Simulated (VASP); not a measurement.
# Be2C (Fm-3m) in VASP: single point with LDA

Aim: the single point of Be2C with LDA.

Everything below comes from runs of VASP 6.6.1. Logs are shortened: lines on timing, memory, paths and dates and some standing lists are left out, and cuts for length are marked.

## 1. The cell of the first run

It takes space group Fm-3m (No. 225, cubic). The conventional cell has a = 4.290 Å, b = 4.290 Å, c = 4.290 Å, α = 90.00°, β = 90.00°, γ = 90.00°. Be (site symmetry -43m) has 4 C at 1.86 Å and 6 Be at 2.14 Å within 2.5 Å. C (site symmetry m-3m) has 8 Be at 1.86 Å within 2.5 Å.

## 2. Single point, LDA (6.58 Å³/atom)

The input, INCAR:

```
  PREC = Accurate
  ENCUT = 600
  EDIFF = 1E-6
  ISMEAR = 0
  SIGMA = 0.01
  LREAL = F
  LASPH = T
  NELM = 120
  ALGO = Normal
  ISIF = 2
  LWAVE = F
  LCHARG = F
  GGA = CA
  NBANDS = 11
  GGA_COMPAT = F
```

The input, KPOINTS:

```
Automatic mesh
0
Gamma
  12 12 12
```

The input, POSCAR:

```
Be2C
1.0
    0.0000000000      2.1447537047      2.1447537047
    2.1447537047      0.0000000000      2.1447537047
    2.1447537047      2.1447537047      0.0000000000
Be C
2 1
Direct
    0.2500000000      0.2500000000      0.2500000000
    0.7500000000      0.7500000000      0.7500000000
    0.0000000000      0.0000000000      0.0000000000
```

Potentials or basis: VASP PAW LDA potentials, release 64 (Be, C).

On the command line:

```bash
cat potpaw_LDA.64/Be/POTCAR potpaw_LDA.64/C/POTCAR > POTCAR
mpirun -np 1 vasp_std > vasp.out
```

OUTCAR:

```text
PREC = Accurate
   ENCUT = 600
   EDIFF = 1E-6
   ISMEAR = 0
   LREAL = F
   LASPH = T
   NELM = 120
   ISIF = 2
   GGA = CA

 ion  position               nearest neighbor table
   1  0.250  0.250  0.250-   3 1.86   3 1.86   3 1.86   3 1.86   2 2.14   2 2.14   2 2.14   2 2.14
                             2 2.14   2 2.14
   2  0.750  0.750  0.750-   3 1.86   3 1.86   3 1.86   3 1.86   1 2.14   1 2.14   1 2.14   1 2.14
                             1 2.14   1 2.14
   3  0.000  0.000  0.000-   1 1.86   2 1.86   2 1.86   2 1.86   2 1.86   1 1.86   1 1.86   1 1.86

  LATTYP: Found a face centered cubic cell.
 ALAT       =     4.2895074094

  Lattice vectors:

 A1 = (   0.0000000000,   2.1447537047,   2.1447537047)
 A2 = (   2.1447537047,   0.0000000000,   2.1447537047)
 A3 = (   2.1447537047,   2.1447537047,   0.0000000000)

Analysis of symmetry for initial positions (statically):
=====================================================================
 Subroutine PRICEL returns:
 Original cell was already a primitive cell.

 Routine SETGRP: Setting up the symmetry group for a
 face centered cubic supercell.

 Subroutine GETGRP returns: Found 48 space group operations
 (whereof 48 operations were pure point group operations)
 out of a pool of 48 trial point group operations.

The static configuration has the point symmetry O_h .

Analysis of symmetry for dynamics (positions and initial velocities):
=====================================================================
 Subroutine PRICEL returns:
 Original cell was already a primitive cell.

 Routine SETGRP: Setting up the symmetry group for a
 face centered cubic supercell.

 Subroutine GETGRP returns: Found 48 space group operations
 (whereof 48 operations were pure point group operations)
 out of a pool of 48 trial point group operations.

The dynamic configuration has the point symmetry O_h .

 Subroutine INISYM returns: Found 48 space group operations
 (whereof 48 operations are pure point group operations),
 and found     1 'primitive' translations

----------------------------------------------------------------------------------------

                                     Primitive cell

  volume of cell :      19.7316

  direct lattice vectors                    reciprocal lattice vectors
     0.000000000  2.144753705  2.144753705    -0.233127001  0.233127001  0.233127001
     2.144753705  0.000000000  2.144753705     0.233127001 -0.233127001  0.233127001
     2.144753705  2.144753705  0.000000000     0.233127001  0.233127001 -0.233127001

  length of vectors
[... 95 lines left out ...]
   NELECT =       8.0000    total number of electrons
   NUPDOWN=      -1.0000    fix difference up-down
   EMIN   =  10.00;   EMAX   =-10.00  energy-range for DOS
   EFERMI =   0.00;   METHOD = LEGACY
   ISMEAR =     0;   SIGMA  =   0.01  broadening in eV -4-tet -1-fermi 0-gaus
   EFERMI_NEDOS =   21; number of points for ismear=-14 and -15
   IALGO  =     38    algorithm
   IMIX   =      4    mixing-type and parameters
     AMIX     =   0.40;   BMIX     =  1.00
     AMIX_MAG =   1.60;   BMIX_MAG =  1.00
  volume/ion in A,a.u.               =       6.58        44.39
  Fermi-wavevector in a.u.,A,eV,Ry     =   1.211669  2.289723 19.975288  1.468142
  Thomas-Fermi vector in A             =   2.347177
   LORBIT       =      0    0 simple, 1 ext, 2 COOP (PROOUT), +10 PAW based schemes
   GGA     = CA    functional components
   LHFCALC =     F    Hartree Fock is set to
   AEXX    =    0.0000 exact exchange contribution
   IVDW    =     0    specifies the selected vdW correction
   LEPSILON=     F    determine dielectric tensor
   LRPA    =     F    only Hartree local field effects (RPA)
 non-spin polarized calculation
 Gauss-broadening in eV      SIGMA  =   0.01
  energy-cutoff  :      600.00
  volume of cell :       19.73
 maximum number of plane-waves:       684
   NGX = 13   NGY = 13   NGZ = 13

 number of electron       8.0000000 magnetization

 Free energy of the ion-electron system (eV)
  ---------------------------------------------------
  ext. energy  EPLUGINS =         0.00000000
  ---------------------------------------------------
  free energy    TOTEN  =       -19.43079330 eV

  energy without entropy =      -19.43079330  energy(sigma->0) =      -19.43079330

 E-fermi :   7.9444     XC(G=0): -11.6330

 val. band max:        7.7970550480   @ k =   0.0000   0.0000   0.0000
 cond. band min:       8.9882011976   @ k =   0.5000   0.5000   0.0000
 fundamental gap:      1.1911461497
 Fermi energy:         7.9444098668

 k-point     1 :       0.0000    0.0000    0.0000
  band No.  band energies     occupation
      1      -7.2689      2.00000
      2       7.7971      2.00000
      3       7.7971      2.00000
      4       7.7971      2.00000
      5      11.8718      0.00000
      6      11.8718      0.00000
      7      11.8718      0.00000
      8      14.9753      0.00000
      9      21.0334      0.00000
     10      21.0334      0.00000
     11      21.0334      0.00000
[... 309 lines left out ...]
 k-point    24 :      -0.4167    0.1667    0.0000
  band No.  band energies     occupation
      1      -4.1063      2.00000
      2      -0.5826      2.00000
      3       4.1114      2.00000
      4       5.1827      2.00000
      5      12.5803      0.00000
      6      14.5707      0.00000
      7      16.4718      0.00000
      8      18.6312      0.00000
      9      20.8594      0.00000
     10      21.2517      0.00000
     11      25.1276      0.00000

 [... further k-points ...]

------------------------ aborting loop because EDIFF is reached ----------------------------------------

  FORCE on cell =-STRESS in cart. coord.  units (eV):
  Direction    XX          YY          ZZ          XY          YZ          ZX
  --------------------------------------------------------------------------------------
  -------------------------------------------------------------------------------------
  Total       -0.3289214     -0.3289214     -0.3289214     -0.0000000      0.0000000     -0.0000000
  in kB      -26.7079428    -26.7079428    -26.7079428     -0.0000000      0.0000000     -0.0000000
  external PRESSURE =     -26.7079428 kB  Pullay stress =       0.0000000 kB

 VOLUME and BASIS-vectors are now :
 -----------------------------------------------------------------------------
  energy-cutoff  :      600.00
  volume of cell :       19.73
      direct lattice vectors                 reciprocal lattice vectors
     0.000000000  2.144753705  2.144753705    -0.233127001  0.233127001  0.233127001
     2.144753705  0.000000000  2.144753705     0.233127001 -0.233127001  0.233127001
     2.144753705  2.144753705  0.000000000     0.233127001  0.233127001 -0.233127001

 POSITION                                       TOTAL-FORCE (eV/Angst)
 -----------------------------------------------------------------------------------
      1.07238      1.07238      1.07238         0.000000      0.000000     -0.000000
      3.21713      3.21713      3.21713        -0.000000      0.000000      0.000000
      0.00000      0.00000      0.00000        -0.000000     -0.000000     -0.000000
 -----------------------------------------------------------------------------------
    total drift:                               -0.000000     -0.000000      0.000000

  FREE ENERGIE OF THE ION-ELECTRON SYSTEM (eV)
  ---------------------------------------------------
  free  energy   TOTEN  =       -19.4307933035 eV

  energy  without entropy=      -19.4307933035  energy(sigma->0) =      -19.43079330
```

stdout:

```text
POSCAR found type information on POSCAR BeC
 POSCAR found :  2 types and       3 ions
 scaLAPACK will be used
 LDA part: xc-table for (Slater(with rela. corr.)+CA(PZ))
 , standard interpolation
 POSCAR, INCAR and KPOINTS ok, starting setup
 FFT: planning ... GRIDC
 FFT: planning ... GRID_SOFT
 FFT: planning ... GRID
 WAVECAR not read
 entering main loop
```

It took 10 s on 1 thread of Intel Xeon 6975P-C (Granite Rapids), shared host; peak memory 0.13 GiB.

Results:

```
Free energy            : -19.4308 eV
Pressure               : -2.7 GPa
Band gap on the k mesh : 1.19 eV (least direct gap 4.07 eV)
```

A k mesh can miss the band edges.
